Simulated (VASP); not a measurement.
# Lattice of BaSn5 across functionals and dispersion corrections, part 2 of 3

Aim: relax BaSn5 with several functionals and dispersion schemes, and compare the cells. LASPH is on for some levels and off for others; the table marks which. The start is a computed cell from the Materials Project.

VASP 6.6.1, plane waves and PAW; the level of theory is named at each step.

Still holding for the runs below: The k-mesh is coarse for a metal.

So far. Step 2 (Relaxation with LDA): It ends with a largest force of 0.005 eV/Å and a pressure of 0.02 GPa. The conventional cell has a = 5.296 and c = 6.898 Å.

**3. Relaxation with PBEsol**

This step: PBEsol; plane waves and PAW (Ba_sv, Sn_d) (VASP 6.6.1).

PBEsol restores the gradient expansion of exchange and is tuned for the cells of solids.

Input file INCAR:

```
SYSTEM = BaSn5
PREC = Accurate
ENCUT = 520
EDIFF = 1E-06
NELM = 100
ISMEAR = -1
SIGMA = 0.05
LREAL = .FALSE.
ALGO = Normal
GGA = PS
NBANDS = 49
LORBIT = 11
LWAVE = .FALSE.
LCHARG = .FALSE.
KPAR = 4
IBRION = 2
NSW = 60
ISIF = 3
EDIFFG = -0.01
```

Input file POSCAR:

```
BaSn5
1.0
    5.3873463238      0.0000000000      0.0000000000
   -2.6936731619      4.6655787754      0.0000000000
    0.0000000000      0.0000000000      7.3130572600
Ba Sn
1 5
Direct
    0.0000000000      0.0000000000      0.5000000000
    0.6666666700      0.3333333300      0.7959949600
    0.0000000000      0.0000000000      0.0000000000
    0.6666666700      0.3333333300      0.2040050400
    0.3333333300      0.6666666700      0.2040050400
    0.3333333300      0.6666666700      0.7959949600
```

Input file KPOINTS:

```
Automatic mesh
0
Gamma
5 5 3
0 0 0
```

The projector-augmented-wave data sets are Ba_sv and Sn_d (PBE family, release 64).

Launch:

```console
$ mpirun -np 4 vasp_std
```

The program printed:

```text
[banner, memory and clock lines left out]
running    4 mpi-ranks, on    1 nodes
 distrk:  each k-point on    1 cores,    4 groups
 distr:  one band on    1 cores,    1 groups

 POSCAR found type information on POSCAR BaSn
 POSCAR found :  2 types and       6 ions
 [... a notice as in an earlier step ...]

 LDA part: xc-table for (Slater+PW92), standard interpolation
 POSCAR, INCAR and KPOINTS ok, starting setup
 FFT: planning ... GRIDC
 FFT: planning ... GRID_SOFT
 FFT: planning ... GRID
 WAVECAR not read
 entering main loop
       N       E                     dE             d eps       ncg     rms          rms(c)
DAV:   1     0.910679333685E+03    0.91068E+03   -0.38151E+04  1012   0.233E+03
DAV:   2     0.116500570811E+03   -0.79418E+03   -0.77171E+03   980   0.638E+02
DAV:   3    -0.168584978714E+02   -0.13336E+03   -0.12947E+03  1178   0.220E+02
DAV:   4    -0.251110940319E+02   -0.82526E+01   -0.81599E+01  1238   0.569E+01
DAV:   5    -0.255154338193E+02   -0.40434E+00   -0.40341E+00  1504   0.108E+01    0.493E+00
DAV:   6    -0.253837228107E+02    0.13171E+00   -0.28486E-01  1302   0.473E+00    0.266E+00
DAV:   7    -0.253492823926E+02    0.34440E-01   -0.14844E-01  1224   0.315E+00    0.438E-01
DAV:   8    -0.253468176383E+02    0.24648E-02   -0.17405E-02  1270   0.107E+00    0.141E-01
DAV:   9    -0.253469067149E+02   -0.89077E-04   -0.11939E-03  1464   0.215E-01    0.501E-02
DAV:  10    -0.253469250432E+02   -0.18328E-04   -0.12598E-04  1261   0.122E-01    0.125E-02
DAV:  11    -0.253469258155E+02   -0.77229E-06   -0.14271E-05  1120   0.393E-02    0.385E-03
DAV:  12    -0.253469252715E+02    0.54402E-06   -0.12791E-06   693   0.114E-02
   1 F= -.25346925E+02 E0= -.25332970E+02  d E =-.253469E+02
 curvature:   0.00 expect dE= 0.000E+00 dE for cont linesearch  0.000E+00
 trial: gam= 0.00000 g(F)=  0.581E-02 g(S)=  0.104E+00 ort = 0.000E+00 (trialstep = 0.100E+01)
 search vector abs. value=  0.110E+00
 bond charge predicted
       N       E                     dE             d eps       ncg     rms          rms(c)
DAV:   1    -0.274704679652E+02   -0.21235E+01   -0.47020E+01  1167   0.648E+01    0.786E+00
DAV:   2    -0.257827206660E+02    0.16877E+01   -0.37851E+00  1195   0.191E+01    0.339E+00
DAV:   3    -0.254142071911E+02    0.36851E+00   -0.12006E+00  1350   0.103E+01    0.569E-01
DAV:   4    -0.254019171506E+02    0.12290E-01   -0.57207E-02  1331   0.150E+00    0.275E-01
DAV:   5    -0.254000213285E+02    0.18958E-02   -0.38831E-03  1346   0.375E-01    0.147E-01
DAV:   6    -0.253997190731E+02    0.30226E-03   -0.99932E-04  1155   0.274E-01    0.369E-02
DAV:   7    -0.253997184705E+02    0.60263E-06   -0.10307E-04  1132   0.803E-02    0.155E-02
DAV:   8    -0.253997203667E+02   -0.18962E-05   -0.16340E-05  1237   0.230E-02    0.507E-03
DAV:   9    -0.253997190339E+02    0.13328E-05   -0.14524E-06   755   0.127E-02    0.181E-03
DAV:  10    -0.253997188499E+02    0.18402E-06   -0.62136E-07   549   0.776E-03
   2 F= -.25399719E+02 E0= -.25386669E+02  d E =-.527936E-01
[... from here on, the cycles between the ionic steps are left out ...]
   3 F= -.25399922E+02 E0= -.25386827E+02  d E =-.529967E-01
   4 F= -.25415376E+02 E0= -.25402817E+02  d E =-.154536E-01
   5 F= -.25434086E+02 E0= -.25423081E+02  d E =-.341639E-01
   6 F= -.25446630E+02 E0= -.25436874E+02  d E =-.125437E-01
   7 F= -.25447653E+02 E0= -.25438322E+02  d E =-.135671E-01
   8 F= -.25448119E+02 E0= -.25439014E+02  d E =-.466199E-03
   9 F= -.25448222E+02 E0= -.25439053E+02  d E =-.569158E-03
 curvature:  -0.70 expect dE=-0.140E-03 dE for cont linesearch -0.880E-07
 trial: gam= 0.19887 g(F)=  0.137E-03 g(S)=  0.615E-04 ort =-0.142E-04 (trialstep = 0.130E+01)
 search vector abs. value=  0.256E-03
 bond charge predicted
       N       E                     dE             d eps       ncg     rms          rms(c)
DAV:   1    -0.254485064102E+02   -0.28419E-03   -0.10468E-01  1122   0.164E+00    0.133E-01
DAV:   2    -0.254484844777E+02    0.21932E-04   -0.40685E-03  1204   0.447E-01    0.640E-02
DAV:   3    -0.254483718664E+02    0.11261E-03   -0.53259E-04  1366   0.198E-01    0.232E-02
DAV:   4    -0.254483695151E+02    0.23513E-05   -0.52376E-05  1158   0.575E-02    0.111E-02
DAV:   5    -0.254483704890E+02   -0.97397E-06   -0.54979E-06  1047   0.231E-02
  10 F= -.25448370E+02 E0= -.25439240E+02  d E =-.148377E-03
 trial-energy change:   -0.000148  1 .order   -0.000158   -0.000255   -0.000061
 step:   2.0810(harm=  1.7150)  dis= 0.00346  next Energy=   -25.448387 (dE=-0.165E-03)
 reached required accuracy - stopping structural energy minimisation
```

The job ended after 4.3 min (4 MPI ranks of Intel Xeon Platinum 8488C (Sapphire Rapids), shared host; peak memory 1.4 GiB).

OUTCAR, selected parts (step 3):

```text
The static configuration has the point symmetry D_6h.

 Found     10 irreducible k-points:

   NELECT =      80.0000    total number of electrons

 E-fermi :   7.1201

 k-point     1 :       0.0000    0.0000    0.0000
  band No.  band energies     occupation
    ...
     38       5.2983      2.00000
     39       5.2983      2.00000
     40       6.1384      2.00000
     41       6.1384      2.00000
     42       7.0093      1.80350
     43       7.3807      0.01084
     44       7.3807      0.01084
     45       7.6364      0.00007
     46       9.2892      0.00000
     47       9.2892      0.00000
    ...

 k-point     2 :       0.2000    0.0000    0.0000
  band No.  band energies     occupation
    ...
     37       5.2536      2.00000
     38       5.4313      2.00000
     39       6.0514      2.00000
     40       6.1539      2.00000
     41       6.3197      2.00000
     42       7.4680      0.00190
     43       7.8760      0.00000
     44       8.5945      0.00000
     45       9.5250      0.00000
     46       9.7743      0.00000
    ...

  Total        0.0229321      0.0229321      0.0102166      0.0000000     -0.0000000     -0.0000000
  in kB        0.2130228      0.2130228      0.0949046      0.0000000     -0.0000000     -0.0000000
  external PRESSURE =       0.1736501 kB  Pullay stress =       0.0000000 kB

  energy-cutoff  :      520.00
  volume of cell :      172.48
      direct lattice vectors                 reciprocal lattice vectors
     5.338691326 -0.000000000 -0.000000000     0.187311822  0.108144531 -0.000000000
    -2.669345663  4.623442311  0.000000000     0.000000000  0.216289062 -0.000000000
    -0.000000000  0.000000000  6.987590927     0.000000000 -0.000000000  0.143110839

 POSITION                                       TOTAL-FORCE (eV/Angst)
 -----------------------------------------------------------------------------------
     -0.00000      0.00000      3.49380        -0.000000     -0.000000      0.000000
      2.66935      1.54115      5.47929         0.000000     -0.000000     -0.009114
     -0.00000      0.00000      0.00000        -0.000000     -0.000000      0.000000
      2.66935      1.54115      1.50830        -0.000000      0.000000      0.009114
     -0.00000      3.08229      1.50830        -0.000000      0.000000      0.009114
     -0.00000      3.08229      5.47929         0.000000     -0.000000     -0.009114
 -----------------------------------------------------------------------------------
    total drift:                                0.000000     -0.000000      0.000000

  FREE ENERGIE OF THE ION-ELECTRON SYSTEM (eV)
  ---------------------------------------------------
  free  energy   TOTEN  =       -25.4483704890 eV

  energy  without entropy=      -25.4301086878  energy(sigma->0) =      -25.43923959

 total charge
# of ion       s       p       d       tot
------------------------------------------
    1        2.007   5.560   0.405   7.972
    2        1.228   1.037   9.974  12.239
    3        1.293   0.922   9.969  12.184
    4        1.228   1.037   9.974  12.239
    5        1.228   1.037   9.974  12.239
    6        1.228   1.037   9.974  12.239
--------------------------------------------------
tot          8.210  10.631  50.270  69.111

[... 8 parts as in an earlier step ...]

[... 5 further parts left out ...]
```

The PAW data sets were made with PBE, which is usual practice but a small mismatch for other functionals.

Step by step:

```
step  energy less that of the first step (eV)  largest force (eV/Å)  pressure (GPa)  volume (Å³)
   1                                   0.0000                0.1735           -1.81       183.81
   2                                  -0.0528                0.3004            0.31       174.77
   3                                  -0.0530                0.2947            0.18       175.27
   4                                  -0.0685                0.2024            0.14       174.66
   5                                  -0.0872                0.0165            0.14       173.04
   6                                  -0.0997                0.0056           -0.12       173.34
   7                                  -0.1007                0.0131           -0.19       173.43
   8                                  -0.1012                0.0293            0.09       172.26
   9                                  -0.1013                0.0266            0.02       172.60
  10                                  -0.1014                0.0091            0.02       172.48
```

```
conventional cell, symmetrised  before  after  change
                         a (Å)   5.387  5.339  -0.9 %
                         b (Å)   5.387  5.339  -0.9 %
                         c (Å)   7.313  6.988  -4.5 %
              volume (Å³/atom)   30.64  28.75  -6.2 %
```

The atoms that moved most (Å, as changes of fractional coordinates times the final cell):

```
atom     dx     dy      dz  length
 Sn2  0.000  0.000  -0.083   0.083
 Sn4  0.000  0.000   0.083   0.083
 Sn5  0.000  0.000   0.083   0.083
 Sn6  0.000  0.000  -0.083   0.083
```

The relaxed structure:

```xyz
6
Lattice="5.3387 0.0000 0.0000 -2.6693 4.6234 0.0000 0.0000 0.0000 6.9876" Properties=species:S:1:pos:R:3 pbc="T T T"
Ba    0.0000    0.0000    3.4938
Sn    2.6693    1.5411    5.4793
Sn    0.0000    0.0000    0.0000
Sn    2.6693    1.5411    1.5083
Sn    0.0000    3.0823    1.5083
Sn    0.0000    3.0823    5.4793
```

Numbers from this step:

- free energy (TOTEN): -25.45 eV
- energy at zero smearing: -25.44 eV
- Fermi energy: 7.120 eV
- pressure: 0.01737 GPa
- SCF cycles over all ionic steps: 78

It ends at 28.75 Å³/atom, -6.2 % from the start, with 0.02 GPa left. The conventional cell has a = 5.339 and c = 6.988 Å.

**4. Relaxation with r2SCAN**

This step: r2SCAN; plane waves and PAW (Ba_sv, Sn_d) (VASP 6.6.1).

r2SCAN adds the kinetic-energy density, costs more than a GGA and is run with LASPH.

INCAR, as its differences from that of step 3:

```diff
@@ -9,3 +9,4 @@
 ALGO = Normal
-GGA = PS
+METAGGA = R2SCAN
+LASPH = .TRUE.
 NBANDS = 49
```

POSCAR is that of step 3.

KPOINTS is that of step 3.

Launch:

```console
$ mpirun -np 4 vasp_std
```

The program printed:

```text
[banner, memory and clock lines left out]
running    4 mpi-ranks, on    1 nodes
[...]
[... a notice as in an earlier step ...]

 LDA part: xc-table for (None), standard interpolation
 POSCAR, INCAR and KPOINTS ok, starting setup
[...]
entering main loop
       N       E                     dE             d eps       ncg     rms          rms(c)
DAV:   1     0.796656530886E+03    0.79666E+03   -0.39236E+04  1012   0.240E+03
DAV:   2    -0.164450398550E+02   -0.81310E+03   -0.79015E+03   980   0.656E+02
DAV:   3    -0.155333326486E+03   -0.13889E+03   -0.13487E+03  1177   0.227E+02
DAV:   4    -0.164194466405E+03   -0.88611E+01   -0.87514E+01  1245   0.593E+01
[...]
DAV:  13    -0.151614442794E+03   -0.28499E-05   -0.11485E-05  1231   0.299E-02    0.318E-03
DAV:  14    -0.151614441550E+03    0.12441E-05   -0.11171E-06   674   0.877E-03    0.148E-03
DAV:  15    -0.151614440968E+03    0.58195E-06   -0.37270E-07   651   0.629E-03
   1 F= -.15161444E+03 E0= -.15160211E+03  d E =-.151614E+03
[... from here on, the cycles between the ionic steps are left out ...]
   2 F= -.15161853E+03 E0= -.15160659E+03  d E =-.408973E-02
   3 F= -.15161917E+03 E0= -.15160738E+03  d E =-.472573E-02
   4 F= -.15161843E+03 E0= -.15160694E+03  d E =-.398822E-02
   5 F= -.15161923E+03 E0= -.15160752E+03  d E =-.479198E-02
   6 F= -.15162233E+03 E0= -.15161081E+03  d E =-.309948E-02
   7 F= -.15162446E+03 E0= -.15161338E+03  d E =-.522803E-02
   8 F= -.15162582E+03 E0= -.15161526E+03  d E =-.135658E-02
 trial-energy change:   -0.001357  1 .order   -0.001327   -0.002473   -0.000182
 step:   1.4345(harm=  1.4425)  dis= 0.00358  next Energy=  -151.625824 (dE=-0.136E-02)
 reached required accuracy - stopping structural energy minimisation
```

Run time: 11 min. Hardware: 4 MPI ranks; peak memory 1.4 GiB; 43 min of CPU time.

From OUTCAR (step 4):

```text
  Total        0.0025437      0.0025437     -0.0409117      0.0000000      0.0000000      0.0000000
  in kB        0.0225280      0.0225280     -0.3623346      0.0000000      0.0000000      0.0000000
  external PRESSURE =      -0.1057595 kB  Pullay stress =       0.0000000 kB

 POSITION                                       TOTAL-FORCE (eV/Angst)
 -----------------------------------------------------------------------------------
      2.69367      4.66557      3.59865        -0.000000      0.000000      0.000000
      2.69367      1.55519      5.69319        -0.000000     -0.000000      0.004215
      2.69367      4.66557     -0.00000        -0.000000      0.000000      0.000000
      2.69367      1.55519      1.50411         0.000000      0.000000     -0.004215
     -0.00000      3.11038      1.50411         0.000000      0.000000     -0.004215
     -0.00000      3.11038      5.69319        -0.000000     -0.000000      0.004215
 -----------------------------------------------------------------------------------
    total drift:                                0.000000     -0.000000     -0.000000

  FREE ENERGIE OF THE ION-ELECTRON SYSTEM (eV)
  ---------------------------------------------------
  free  energy   TOTEN  =      -151.6258175560 eV

  energy  without entropy=     -151.6046960849  energy(sigma->0) =     -151.61525682

[... 2 parts as in an earlier step ...]

[... 2 further parts left out ...]
[key lines of the parts left out:]
E-fermi :   6.8248
```

Step by step:

```
step  energy less that of the first step (eV)  largest force (eV/Å)  pressure (GPa)  volume (Å³)
   1                                   0.0000                0.1135           -0.32       183.81
   2                                  -0.0041                0.1040            0.03       182.17
   3                                  -0.0047                0.0995            0.15       181.48
   4                                  -0.0040                0.0916            0.44       180.11
   5                                  -0.0048                0.0995            0.23       181.14
   6                                  -0.0079                0.0502            0.13       181.15
   7                                  -0.0100                0.0311           -0.04       181.15
   8                                  -0.0114                0.0042           -0.01       180.90
```

```
conventional cell, symmetrised  before  after  change
                         a (Å)   5.387  5.387  -0.0 %
                         b (Å)   5.387  5.387  -0.0 %
                         c (Å)   7.313  7.197  -1.6 %
              volume (Å³/atom)   30.64  30.15  -1.6 %
```

The atoms that moved most (Å, as changes of fractional coordinates times the final cell):

```
atom     dx     dy      dz  length
 Sn2  0.000  0.000  -0.036   0.036
 Sn6  0.000  0.000  -0.036   0.036
 Sn4  0.000  0.000   0.036   0.036
 Sn5  0.000  0.000   0.036   0.036
```

Final coordinates:

```
Ba Sn
1.0
     5.38734    0.00000    0.00000
    -2.69367    4.66557    0.00000
     0.00000    0.00000    7.19730
Ba Sn
1 5
Direct
  0.00000 0.00000 0.50000
  0.66667 0.33333 0.79102
  0.00000 0.00000 0.00000
  0.66667 0.33333 0.20898
  0.33333 0.66667 0.20898
  0.33333 0.66667 0.79102
```

It ends at 30.15 Å³/atom, -1.6 % from the start, with -0.01 GPa left. The conventional cell has a = 5.387 and c = 7.197 Å.

[end of part 2 of 3]

[Lines on the potential files, build, host, timing and source positions are cut from VASP's logs without a mark.]

[Logs are printed without paths, hosts, clocks, repeated set-up lines and the standing remarks that a program may print on its own settings, such as how far it seeks lower states.]

[Hosts, paths, dates, database ids (printed as entryN), source tags and the programs' standing remarks are cut or masked in the printed files.]

[A measured line is paired with the nearest computed mode of its activity, which favours agreement.]

[In band tables of VASP the shares of atoms and orbitals are scaled to a sum of 1 inside the atoms' spheres.]
